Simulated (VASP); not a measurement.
# Li12Au4C (a cell with a defect) in VASP: single point with PBEsol

Aim: the single point of Li12Au4C (a cell with a defect) with PBEsol.

Program: VASP 6.6.1. These are calculated values, not measurements. Logs are shortened: lines on timing, memory, paths and dates and some standing lists are left out, and cuts for length are marked.

**1. The cell of the first run**

The cell holds a defect, 17 atoms: a = 9.520 Å, b = 9.520 Å, c = 4.760 Å, α = 129.62°, β = 129.62°, γ = 74.02°.

**2. Single point, PBEsol**

Contents of INCAR:

```
PREC = Accurate
ENCUT = 650
EDIFF = 1E-6
ISMEAR = 0
SIGMA = 0.05
LREAL = F
LASPH = T
NELM = 120
ALGO = Normal
ISIF = 2
LWAVE = F
LCHARG = F
GGA = PS
NBANDS = 56
GGA_COMPAT = F
```

Contents of KPOINTS:

```
regular mesh
0
Gamma
  2 2 4
```

Contents of POSCAR:

```
Li12Au4C
1.0
   -4.0521000000      4.0521000000      7.6021400000
    4.0521000000     -4.0521000000      7.6021400000
    2.0260500000      2.0260500000     -3.8010700000
Li Au C
12 4 1
Direct
    0.3750000000      0.1250000000      0.5000000000
    0.1250000000      0.3750000000      0.5000000000
    0.2500000000      0.2500000000      0.0000000000
    0.3750000000      0.6250000000      0.5000000000
    0.1250000000      0.8750000000      0.5000000000
    0.2500000000      0.7500000000      0.0000000000
    0.8750000000      0.1250000000      0.5000000000
    0.6250000000      0.3750000000      0.5000000000
    0.7500000000      0.2500000000      0.0000000000
    0.8750000000      0.6250000000      0.5000000000
    0.6250000000      0.8750000000      0.5000000000
    0.7500000000      0.7500000000      0.0000000000
    0.0000000000      0.0000000000      0.0000000000
    0.0000000000      0.5000000000      0.0000000000
    0.5000000000      0.0000000000      0.0000000000
    0.5000000000      0.5000000000      0.0000000000
    0.0000000000      0.2500000000      0.5000000000
```

Potentials or basis: VASP PAW PBE potentials, release 64 (Li_sv, Au, C).

On the command line:

```
> cat potpaw_PBE.64/Li_sv/POTCAR potpaw_PBE.64/Au/POTCAR potpaw_PBE.64/C/POTCAR > POTCAR
> mpirun -np 1 vasp_std > vasp.out
```

OUTCAR:

```text
PREC = Accurate
   ENCUT = 650
   EDIFF = 1E-6
   ISMEAR = 0
   LREAL = F
   LASPH = T
   NELM = 120
   ISIF = 2
   GGA = PS

 ion  position               nearest neighbor table
   1  0.375  0.125  0.500-  15 2.78  15 2.78  13 2.78  16 2.78
   2  0.125  0.375  0.500-  17 1.90  14 2.78  14 2.78  13 2.78  16 2.78
   3  0.250  0.250  0.000-  17 2.03  14 2.87  15 2.87  13 2.87  16 2.87
   4  0.375  0.625  0.500-  16 2.78  16 2.78  14 2.78  15 2.78
   5  0.125  0.875  0.500-  13 2.78  13 2.78  15 2.78  14 2.78
   6  0.250  0.750  0.000-  15 2.87  13 2.87  16 2.87  14 2.87
   7  0.875  0.125  0.500-  17 1.90  13 2.78  13 2.78  14 2.78  15 2.78
   8  0.625  0.375  0.500-  16 2.78  16 2.78  15 2.78  14 2.78
   9  0.750  0.250  0.000-  17 2.03  13 2.87  16 2.87  14 2.87  15 2.87
  10  0.875  0.625  0.500-  14 2.78  14 2.78  13 2.78  16 2.78
  11  0.625  0.875  0.500-  15 2.78  15 2.78  13 2.78  16 2.78
  12  0.750  0.750  0.000-  13 2.87  14 2.87  15 2.87  16 2.87
  13  0.000  0.000  0.000-  17 2.03   7 2.78   5 2.78   5 2.78   7 2.78   2 2.78   1 2.78  10 2.78
                            11 2.78   9 2.87   6 2.87   3 2.87  12 2.87
  14  0.000  0.500  0.000-  17 2.03  10 2.78   2 2.78  10 2.78   2 2.78   7 2.78   8 2.78   4 2.78
                             5 2.78  12 2.87   9 2.87   3 2.87   6 2.87
  15  0.500  0.000  0.000-   1 2.78  11 2.78   1 2.78  11 2.78   8 2.78   4 2.78   5 2.78   7 2.78
                             9 2.87  12 2.87   6 2.87   3 2.87
  16  0.500  0.500  0.000-   4 2.78   8 2.78   4 2.78   8 2.78   1 2.78   2 2.78  10 2.78  11 2.78
                             6 2.87   3 2.87  12 2.87   9 2.87
  17  0.000  0.250  0.500-   2 1.90   7 1.90   3 2.03  14 2.03   9 2.03  13 2.03

  Warning from LATTYP: Got some problem with cell dimensions!
  Tried to take original basis but could not verify dimensions!
  LATTYP: Found a base centered monoclinic cell.
 ALAT       =     9.5200609977
 B/A-ratio  =     1.2038861468
 C/A-ratio  =     0.5000000000
 COS(beta)  =    -0.2753290727

  Lattice vectors:

 A1 = (  -2.0260500000,   6.0781500000,   3.8010700000)
 A2 = (   6.0781500000,  -2.0260500000,   3.8010700000)
 A3 = (   2.0260500000,   2.0260500000,  -3.8010700000)

Analysis of symmetry for initial positions (statically):
=====================================================================
 Subroutine PRICEL returns:
 Original cell was already a primitive cell.

 Routine SETGRP: Setting up the symmetry group for a
 base centered monoclinic supercell.

 Subroutine GETGRP returns: Found  2 space group operations
 (whereof  1 operations were pure point group operations)
 out of a pool of  4 trial point group operations.

The static configuration has the point symmetry C_1 .
 The point group associated with its full space group is S_2 .
[... 159 lines left out ...]
   TEBEG  =    0.0;   TEEND  =   0.0 temperature during run
   PSTRESS=    0.0 pullay stress
   NELECT =      84.0000    total number of electrons
   NUPDOWN=      -1.0000    fix difference up-down
   EMIN   =  10.00;   EMAX   =-10.00  energy-range for DOS
   EFERMI =   0.00;   METHOD = LEGACY
   ISMEAR =     0;   SIGMA  =   0.05  broadening in eV -4-tet -1-fermi 0-gaus
   EFERMI_NEDOS =   21; number of points for ismear=-14 and -15
   IALGO  =     38    algorithm
   IMIX   =      4    mixing-type and parameters
     AMIX     =   0.40;   BMIX     =  1.00
     AMIX_MAG =   1.60;   BMIX_MAG =  1.00
  volume/ion in A,a.u.               =      14.69        99.10
  Fermi-wavevector in a.u.,A,eV,Ry     =   1.138656  2.151748 17.640463  1.296537
  Thomas-Fermi vector in A             =   2.275360
   LORBIT       =      0    0 simple, 1 ext, 2 COOP (PROOUT), +10 PAW based schemes
   GGA     = PS    functional components
   LHFCALC =     F    Hartree Fock is set to
   AEXX    =    0.0000 exact exchange contribution
   IVDW    =     0    specifies the selected vdW correction
   LEPSILON=     F    determine dielectric tensor
   LRPA    =     F    only Hartree local field effects (RPA)
 non-spin polarized calculation
 Gauss-broadening in eV      SIGMA  =   0.05
  energy-cutoff  :      650.00
  volume of cell :      249.65
 maximum number of plane-waves:      9424
 NGX is ok and might be reduce to    80
   NGX = 39   NGY = 39   NGZ = 19

 number of electron      83.9999956 magnetization

 Free energy of the ion-electron system (eV)
  ---------------------------------------------------
  ext. energy  EPLUGINS =         0.00000000
  ---------------------------------------------------
  free energy    TOTEN  =       -52.24744240 eV

  energy without entropy =      -52.24211262  energy(sigma->0) =      -52.24477751

 E-fermi :   3.8174     XC(G=0):  -9.3689

 val. band max:        3.7889517391   @ k =   0.5000   0.0000   0.5000
 cond. band min:       3.8342998790   @ k =   0.5000   0.0000   0.5000
 fundamental gap:      0.0453481399
 Fermi energy:         3.8174089434

 k-point     1 :       0.0000    0.0000    0.0000
  band No.  band energies     occupation
      1     -41.6765      2.00000
      2     -41.6736      2.00000
      3     -41.5856      2.00000
      4     -41.5805      2.00000
      5     -41.5556      2.00000
      6     -41.5469      2.00000
[... 673 lines left out ...]
     53       9.1862      0.00000
     54       9.8204      0.00000
 [bands above 54 left out]

------------------------ aborting loop because EDIFF is reached ----------------------------------------

  FORCE on cell =-STRESS in cart. coord.  units (eV):
  Direction    XX          YY          ZZ          XY          YZ          ZX
  --------------------------------------------------------------------------------------
  -------------------------------------------------------------------------------------
  Total       -0.5698163     -1.5975993      3.4523127     -0.1281230     -0.1539893      0.0340153
  in kB       -3.6569520    -10.2530311     22.1561627     -0.8222643     -0.9882688      0.2183024
  external PRESSURE =       2.7487266 kB  Pullay stress =       0.0000000 kB

 VOLUME and BASIS-vectors are now :
 -----------------------------------------------------------------------------
  energy-cutoff  :      650.00
  volume of cell :      249.65
      direct lattice vectors                 reciprocal lattice vectors
    -4.052100000  4.052100000  7.602140000     0.000000000  0.123392809  0.065770954
     4.052100000 -4.052100000  7.602140000     0.123392809  0.000000000  0.065770954
     2.026050000  2.026050000 -3.801070000     0.246785617  0.246785617  0.000000000

 POSITION                                       TOTAL-FORCE (eV/Angst)
 -----------------------------------------------------------------------------------
     -0.00000      2.02605      1.90054         0.020426     -0.037491     -0.107039
      2.02605     -0.00000      1.90054        -0.010486     -0.093761      1.116736
      0.00000      0.00000      3.80107        -0.008078      0.428755      0.091118
      2.02605      0.00000      5.70161        -0.035833     -0.033979     -0.106731
      4.05210     -2.02605      5.70161         0.020823     -0.046133     -0.229840
      2.02605     -2.02605      7.60214         0.019964     -0.252712      0.097980
[... 9 lines left out ...]
      0.00000      0.00000      7.60214        -0.010229      0.036797     -0.012651
      2.02605      0.00000      0.00000         0.000000      0.000000      0.000000
 -----------------------------------------------------------------------------------
    total drift:                                0.000000     -0.000000     -0.000000

  FREE ENERGIE OF THE ION-ELECTRON SYSTEM (eV)
  ---------------------------------------------------
  free  energy   TOTEN  =       -52.2474424028 eV

  energy  without entropy=      -52.2421126235  energy(sigma->0) =      -52.24477751
```

OSZICAR:

```text
N       E                     dE             d eps       ncg     rms          rms(c)
DAV:   1     0.693742795402E+03    0.69374E+03   -0.40935E+04  1344   0.184E+03
DAV:   2     0.341478470867E+02   -0.65959E+03   -0.62087E+03  1360   0.448E+02
DAV:   3    -0.447366553695E+02   -0.78885E+02   -0.76336E+02  2136   0.108E+02
DAV:   4    -0.589824950573E+02   -0.14246E+02   -0.14065E+02  2296   0.452E+01
DAV:   5    -0.607573079102E+02   -0.17748E+01   -0.17743E+01  2064   0.129E+01    0.194E+01
DAV:   6    -0.533525628335E+02    0.74047E+01   -0.47399E+01  1624   0.311E+01    0.821E+00
DAV:   7    -0.523435659728E+02    0.10090E+01   -0.59719E+00  1608   0.904E+00    0.521E+00
DAV:   8    -0.522932270559E+02    0.50339E-01   -0.88133E-01  1872   0.312E+00    0.259E+00
DAV:   9    -0.522498082236E+02    0.43419E-01   -0.10516E-01  1864   0.133E+00    0.749E-01
DAV:  10    -0.522472858152E+02    0.25224E-02   -0.17220E-02  1904   0.582E-01    0.199E-01
DAV:  11    -0.522474153786E+02   -0.12956E-03   -0.20240E-03  1872   0.175E-01    0.109E-01
DAV:  12    -0.522474436954E+02   -0.28317E-04   -0.18791E-04  1928   0.562E-02    0.152E-02
DAV:  13    -0.522474420546E+02    0.16408E-05   -0.28945E-05  2016   0.192E-02    0.643E-03
DAV:  14    -0.522474424028E+02   -0.34815E-06   -0.30462E-06  1272   0.691E-03
   1 F= -.52247442E+02 E0= -.52244778E+02  d E =-.532978E-02
```

Run time: 3.8 min. Hardware: 1 thread of Intel Xeon 6975P-C (Granite Rapids), shared host; peak memory 0.65 GiB.

Results:

* Free energy: -52.2474 eV
* Pressure: 0.3 GPa
* Largest force: 1.121 eV/Å
* Band gap on the k mesh: zero (bands 42 and 43 overlap by 0.96 eV)

Forces on the atoms (eV/Å):
```
Li   0.020 -0.037 -0.107
Li  -0.010 -0.094  1.117
Li  -0.008  0.429  0.091
Li  -0.036 -0.034 -0.107
Li   0.021 -0.046 -0.230
Li   0.020 -0.253  0.098
Li   0.010  0.094 -1.117
Li  -0.020  0.037  0.107
Li   0.008 -0.429 -0.091
Li  -0.021  0.046  0.230
Li   0.036  0.034  0.107
Li  -0.020  0.253 -0.098
Au  -0.520  0.010 -0.007
Au   0.520 -0.010  0.007
Au   0.010 -0.037  0.013
Au  -0.010  0.037 -0.013
C    0.000  0.000  0.000
```

Caveat: the k points lie up to 0.44 Å⁻¹ apart, too coarse for converged energies and pressures of a metal; the PAW data sets were made with another functional, which shifts forces and pressure a little; spin-orbit coupling is left out, which moves the levels of the heavy elements.

The gap in the log of VASP goes by the Fermi energy; the results here count the filled bands.